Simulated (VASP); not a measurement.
# CdSe (F-43m) in VASP: single point with PBEsol

Aim: the single point of CdSe with PBEsol.

Program: VASP 6.6.1. These are calculated values, not measurements. Logs are shortened: lines on timing, memory, paths and dates and some standing lists are left out, and cuts for length are marked.

### 1 The cell of the first run

It takes space group F-43m (No. 216, cubic). Conventional cell: a = 6.141 Å, b = 6.141 Å, c = 6.141 Å, α = 90.00°, β = 90.00°, γ = 90.00°. Cd (site symmetry -43m) has 4 Se at 2.66 Å within 3.5 Å. Se (site symmetry -43m) has 4 Cd at 2.66 Å within 3.5 Å.

### 2 Single point, PBEsol, non-collinear spin, zero start, spin-orbit coupling

File POSCAR:

```
CdSe
1.0
    0.0000000000      3.0702711986      3.0702711986
    3.0702711986      0.0000000000      3.0702711986
    3.0702711986      3.0702711986      0.0000000000
Cd Se
1 1
Direct
    0.0000000000      0.0000000000      0.0000000000
    0.2500000000      0.2500000000      0.2500000000
```

File INCAR.step1:

```
SYSTEM = CdSe
ALGO = Normal
EDIFF = 1E-6
ENCUT = 520
GGA = PS
GGA_COMPAT = .False.
ISIF = 2
ISMEAR = -1
LASPH = .True.
LCHARG = .True.
LORBMOM = .True.
LREAL = .False.
LSORBIT = .True.
LWAVE = .False.
MAGMOM = 0 0 0 0 0 0
NBANDS = 30
NELM = 150
PREC = Accurate
SIGMA = 0.02
```

File KPOINTS.step1:

```
k-points
0
Gamma
  8 8 8
  0 0 0
```

File INCAR.step2:

```
SYSTEM = CdSe
ALGO = Normal
EDIFF = 1E-6
ENCUT = 520
GGA = PS
GGA_COMPAT = .False.
ICHARG = 11
ISIF = 2
ISMEAR = -5
LASPH = .True.
LCHARG = .False.
LORBIT = 11
LORBMOM = .True.
LREAL = .False.
LSORBIT = .True.
LWAVE = .False.
MAGMOM = 0 0 0 0 0 0
NBANDS = 30
NEDOS = 1001
NELM = 150
PREC = Accurate
SIGMA = 0.02
```

File KPOINTS.step2:

```
k-points
0
Gamma
  12 12 12
  0 0 0
```

Potentials or basis: VASP PAW PBE potentials, release 64 (Cd, Se).

Launch:

```sh
cat potpaw_PBE.64/Cd/POTCAR potpaw_PBE.64/Se/POTCAR > POTCAR
cp INCAR.step1 INCAR
cp KPOINTS.step1 KPOINTS
mpirun -np 1 vasp_ncl > vasp.out
cp INCAR.step2 INCAR
cp KPOINTS.step2 KPOINTS
mpirun -np 1 vasp_ncl > vasp.out
```

OUTCAR:

```text
SYSTEM = CdSe
   EDIFF = 1E-6
   ENCUT = 520
   GGA = PS
   ICHARG = 11
   ISIF = 2
   ISMEAR = -5
   LASPH = .True.
   LORBIT = 11
   LREAL = .False.
   LSORBIT = .True.
   NELM = 150
   PREC = Accurate

 ion  position               nearest neighbor table
   1  0.000  0.000  0.000-   2 2.66   2 2.66   2 2.66   2 2.66
   2  0.250  0.250  0.250-   1 2.66   1 2.66   1 2.66   1 2.66

  LATTYP: Found a face centered cubic cell.
 ALAT       =     6.1405423972

  Lattice vectors:

 A1 = (   0.0000000000,   3.0702711986,   3.0702711986)
 A2 = (   3.0702711986,   0.0000000000,   3.0702711986)
 A3 = (   3.0702711986,   3.0702711986,   0.0000000000)

Analysis of symmetry for initial positions (statically):
=====================================================================
 Subroutine PRICEL returns:
 Original cell was already a primitive cell.

 Routine SETGRP: Setting up the symmetry group for a
 face centered cubic supercell.

 Subroutine GETGRP returns: Found 24 space group operations
 (whereof 24 operations were pure point group operations)
 out of a pool of 48 trial point group operations.

The static configuration has the point symmetry T_d .

Analysis of symmetry for dynamics (positions and initial velocities):
=====================================================================
 Subroutine PRICEL returns:
 Original cell was already a primitive cell.

 Routine SETGRP: Setting up the symmetry group for a
 face centered cubic supercell.

 Subroutine GETGRP returns: Found 24 space group operations
 (whereof 24 operations were pure point group operations)
 out of a pool of 48 trial point group operations.

The dynamic configuration has the point symmetry T_d .

Analysis of structural, dynamic, and magnetic symmetry:
=====================================================================
 Subroutine PRICEL returns:
 Original cell was already a primitive cell.

 Routine SETGRP: Setting up the symmetry group for a
 face centered cubic supercell.

 Subroutine GETGRP returns: Found 24 space group operations
 (whereof 24 operations were pure point group operations)
 out of a pool of 48 trial point group operations.

The overall configuration has the point symmetry T_d .

 Subroutine INISYM returns: Found 24 space group operations
 (whereof 24 operations are pure point group operations),
 and found     1 'primitive' translations

----------------------------------------------------------------------------------------

                                     Primitive cell

  volume of cell :      57.8842

  direct lattice vectors                    reciprocal lattice vectors
     0.000000000  3.070271199  3.070271199    -0.162852063  0.162852063  0.162852063
     3.070271199  0.000000000  3.070271199     0.162852063 -0.162852063  0.162852063
     3.070271199  3.070271199  0.000000000     0.162852063  0.162852063 -0.162852063

  length of vectors
     4.342019169  4.342019169  4.342019169     0.282068048  0.282068048  0.282068048

  position of ions in fractional coordinates (direct lattice)
     0.000000000  0.000000000  0.000000000
     0.250000000  0.250000000  0.250000000

  ion indices of the primitive-cell ions
   primitive index   ion index
                 1           1
                 2           2

----------------------------------------------------------------------------------------

 KPOINTS: k-points

Automatic generation of k-mesh.
 Grid dimensions read from file:
 generate k-points for:   12   12   12

 Generating k-lattice:

  Cartesian coordinates                     Fractional coordinates (reciprocal lattice)
    -0.013571005  0.013571005  0.013571005     0.083333333  0.000000000  0.000000000
     0.013571005 -0.013571005  0.013571005     0.000000000  0.083333333  0.000000000
     0.013571005  0.013571005 -0.013571005     0.000000000  0.000000000  0.083333333

  Length of vectors
     0.023505671  0.023505671  0.023505671

  Shift w.r.t. Gamma in fractional coordinates (k-lattice)
     0.000000000  0.000000000  0.000000000

 TETIRR: Found    425 inequivalent tetrahedra from    10368

 Subroutine IBZKPT returns following result:
 ===========================================

 Found    116 irreducible k-points:

 Following reciprocal coordinates:
            Coordinates               Weight
  0.000000  0.000000  0.000000      1.000000
  0.083333  0.000000  0.000000      4.000000
 -0.083333  0.000000  0.000000      4.000000
[... 40 lines left out ...]
   EDIFF  = 0.1E-05   stopping-criterion for ELM
   LREAL  =      F    real-space projection
   EDIFFG = 0.1E-04   stopping-criterion for IOM
   NSW    =      0    number of steps for IOM
   IBRION =     -1    ionic relax: 0-MD 1-quasi-New 2-CG
   NFREE  =      0    steps in history (QN), initial steepest desc. (CG)
   ISIF   =      2    stress and relaxation
   ISYM   =      2    0-nonsym 1-usesym 2-fastsym
   POTIM  = 0.5000    time-step for ionic-motion
   TEBEG  =    0.0;   TEEND  =   0.0 temperature during run
   PSTRESS=    0.0 pullay stress
   NELECT =      18.0000    total number of electrons
   NUPDOWN=      -1.0000    fix difference up-down
   EMIN   =  10.00;   EMAX   =-10.00  energy-range for DOS
   EFERMI =   0.00;   METHOD = LEGACY
   ISMEAR =    -5;   SIGMA  =   0.02  broadening in eV -4-tet -1-fermi 0-gaus
   EFERMI_NEDOS =   21; number of points for ismear=-14 and -15
   IALGO  =     38    algorithm
   IMIX   =      4    mixing-type and parameters
     AMIX     =   0.40;   BMIX     =  1.00
     AMIX_MAG =   1.60;   BMIX_MAG =  1.00
  volume/ion in A,a.u.               =      28.94       195.31
  Fermi-wavevector in a.u.,A,eV,Ry     =   1.109121  2.095935 16.737199  1.230149
  Thomas-Fermi vector in A             =   2.245657
   LORBIT       =     11    0 simple, 1 ext, 2 COOP (PROOUT), +10 PAW based schemes
   GGA     = PS    functional components
   LHFCALC =     F    Hartree Fock is set to
   AEXX    =    0.0000 exact exchange contribution
   IVDW    =     0    specifies the selected vdW correction
   LEPSILON=     F    determine dielectric tensor
   LRPA    =     F    only Hartree local field effects (RPA)
 Fermi weights with tetrahedron method with Bloechl corrections
  energy-cutoff  :      520.00
  volume of cell :       57.88
 maximum number of plane-waves:      3176

 number of electron      18.0000008 magnetization      -0.0000000      0.0000000      0.0000000

 Free energy of the ion-electron system (eV)
  ---------------------------------------------------
  ext. energy  EPLUGINS =         0.00000000
  ---------------------------------------------------
  free energy    TOTEN  =        -6.22307400 eV

  energy without entropy =       -6.22307400  energy(sigma->0) =       -6.22307400

 E-fermi :   0.7316     XC(G=0):  -8.9696

 val. band max:        0.7074179670   @ k =   0.0000   0.0000   0.0000
 cond. band min:       1.0157911196   @ k =   0.0000   0.0000   0.0000
 fundamental gap:      0.3083731525
 Fermi energy:         0.7315611143

 k-point     1 :       0.0000    0.0000    0.0000
  band No.  band energies     occupation
      1     -11.8771      1.00000
      2     -11.8771      1.00000
      3      -7.5179      1.00000
      4      -7.5179      1.00000
      5      -7.5179      1.00000
      6      -7.5179      1.00000
[... 781 lines left out ...]
     29      11.6530      0.00000
     30      11.6623      0.00000

 [... further k-points ...]
[... 5 lines left out ...]
  --------------------------------------------------------------------------------------
  -------------------------------------------------------------------------------------
  Total       -0.4134611     -0.4134611     -0.4134611      0.0000000      0.0000000      0.0000000
  in kB      -11.4441894    -11.4441894    -11.4441894      0.0000000      0.0000000      0.0000000
  external PRESSURE =     -11.4441894 kB  Pullay stress =       0.0000000 kB

 VOLUME and BASIS-vectors are now :
 -----------------------------------------------------------------------------
  energy-cutoff  :      520.00
  volume of cell :       57.88
      direct lattice vectors                 reciprocal lattice vectors
     0.000000000  3.070271199  3.070271199    -0.162852063  0.162852063  0.162852063
     3.070271199  0.000000000  3.070271199     0.162852063 -0.162852063  0.162852063
     3.070271199  3.070271199  0.000000000     0.162852063  0.162852063 -0.162852063

 POSITION                                       TOTAL-FORCE (eV/Angst)
 -----------------------------------------------------------------------------------
      0.00000      0.00000      0.00000        -0.000000     -0.000000     -0.000000
      1.53514      1.53514      1.53514         0.000000      0.000000      0.000000
 -----------------------------------------------------------------------------------
    total drift:                                0.000000      0.000000      0.000000

  FREE ENERGIE OF THE ION-ELECTRON SYSTEM (eV)
  ---------------------------------------------------
  free  energy   TOTEN  =        -6.2230740013 eV

  energy  without entropy=       -6.2230740013  energy(sigma->0) =       -6.22307400

 orbital moment (x)

 # of ion     p       d       tot
 ----------------------------------------
  1        -0.000   0.000   0.000
  2         0.000   0.000   0.000
 ----------------------------------------
           -0.000   0.000   0.000

 orbital moment (y)

 # of ion     p       d       tot
 ----------------------------------------
  1        -0.000  -0.000  -0.000
  2         0.000  -0.000   0.000
 ----------------------------------------
           -0.000  -0.000  -0.000

 orbital moment (z)

 # of ion     p       d       tot
 ----------------------------------------
  1         0.000  -0.000  -0.000
  2         0.000  -0.000  -0.000
 ----------------------------------------
            0.000  -0.000  -0.000

 Spin-Orbit-Coupling matrix elements

 Ion:    1  E_soc:     -0.0580667
 l=   1
     0.0000000    -0.0026909    -0.0026909
    -0.0026909     0.0000000    -0.0026909
    -0.0026909    -0.0026909     0.0000000
 l=   2
     0.0000000    -0.0014131     0.0000000    -0.0014131    -0.0055738
    -0.0014131     0.0000000    -0.0041804    -0.0014131    -0.0013935
     0.0000000    -0.0041804     0.0000000    -0.0041804     0.0000000
    -0.0014131    -0.0014131    -0.0041804     0.0000000    -0.0013935
    -0.0055738    -0.0013935     0.0000000    -0.0013935     0.0000000
 l=   3
     0.0000000     0.0000000     0.0000000     0.0000000     0.0000000     0.0000000     0.0000000
     0.0000000     0.0000000     0.0000000     0.0000000     0.0000000     0.0000000     0.0000000
     0.0000000     0.0000000     0.0000000     0.0000000     0.0000000     0.0000000     0.0000000
     0.0000000     0.0000000     0.0000000     0.0000000     0.0000000     0.0000000     0.0000000
     0.0000000     0.0000000     0.0000000     0.0000000     0.0000000     0.0000000     0.0000000
     0.0000000     0.0000000     0.0000000     0.0000000     0.0000000     0.0000000     0.0000000
     0.0000000     0.0000000     0.0000000     0.0000000     0.0000000     0.0000000     0.0000000

 Ion:    2  E_soc:     -0.0406111
 l=   1
     0.0000000    -0.0067615    -0.0067615
    -0.0067615     0.0000000    -0.0067615
    -0.0067615    -0.0067615     0.0000000
 l=   2
     0.0000000    -0.0000033     0.0000000    -0.0000033    -0.0000037
    -0.0000033     0.0000000    -0.0000028    -0.0000033    -0.0000009
     0.0000000    -0.0000028     0.0000000    -0.0000028     0.0000000
    -0.0000033    -0.0000033    -0.0000028     0.0000000    -0.0000009
    -0.0000037    -0.0000009     0.0000000    -0.0000009     0.0000000
 l=   3
     0.0000000     0.0000000     0.0000000     0.0000000     0.0000000     0.0000000     0.0000000
     0.0000000     0.0000000     0.0000000     0.0000000     0.0000000     0.0000000     0.0000000
     0.0000000     0.0000000     0.0000000     0.0000000     0.0000000     0.0000000     0.0000000
     0.0000000     0.0000000     0.0000000     0.0000000     0.0000000     0.0000000     0.0000000
     0.0000000     0.0000000     0.0000000     0.0000000     0.0000000     0.0000000     0.0000000
     0.0000000     0.0000000     0.0000000     0.0000000     0.0000000     0.0000000     0.0000000
     0.0000000     0.0000000     0.0000000     0.0000000     0.0000000     0.0000000     0.0000000

 total charge

# of ion       s       p       d       tot
------------------------------------------
    1        0.445   0.303   9.549  10.297
    2        1.447   2.361   0.021   3.829
--------------------------------------------------
tot          1.892   2.664   9.570  14.126

 magnetization (x)

# of ion       s       p       d       tot
------------------------------------------
    1        0.000   0.000   0.000   0.000
    2       -0.000   0.000   0.000   0.000
--------------------------------------------------
tot          0.000   0.000   0.000   0.000

 magnetization (y)

# of ion       s       p       d       tot
------------------------------------------
    1       -0.000  -0.000   0.000  -0.000
    2       -0.000   0.000   0.000   0.000
--------------------------------------------------
tot         -0.000   0.000   0.000  -0.000

 magnetization (z)

# of ion       s       p       d       tot
------------------------------------------
    1        0.000   0.000  -0.000   0.000
    2        0.000  -0.000   0.000  -0.000
--------------------------------------------------
tot          0.000   0.000  -0.000   0.000
```

Run time: 2.7 min. Hardware: 1 thread of Intel Xeon 6975P-C (Granite Rapids), shared host; peak memory 0.48 GiB.

What came out:

```yaml
Net_moment: 0.00 μB per cell
Valence_electrons_inside_the_program's_atomic_spheres: Cd 10.30; Se 3.83
```

Moments on the atoms (μB; x, y, z):
```
Cd  0.00 0.00 0.00
Se  0.00 0.00 0.00
```

Caveat: the PAW data sets were made with another functional, which shifts forces and pressure a little.
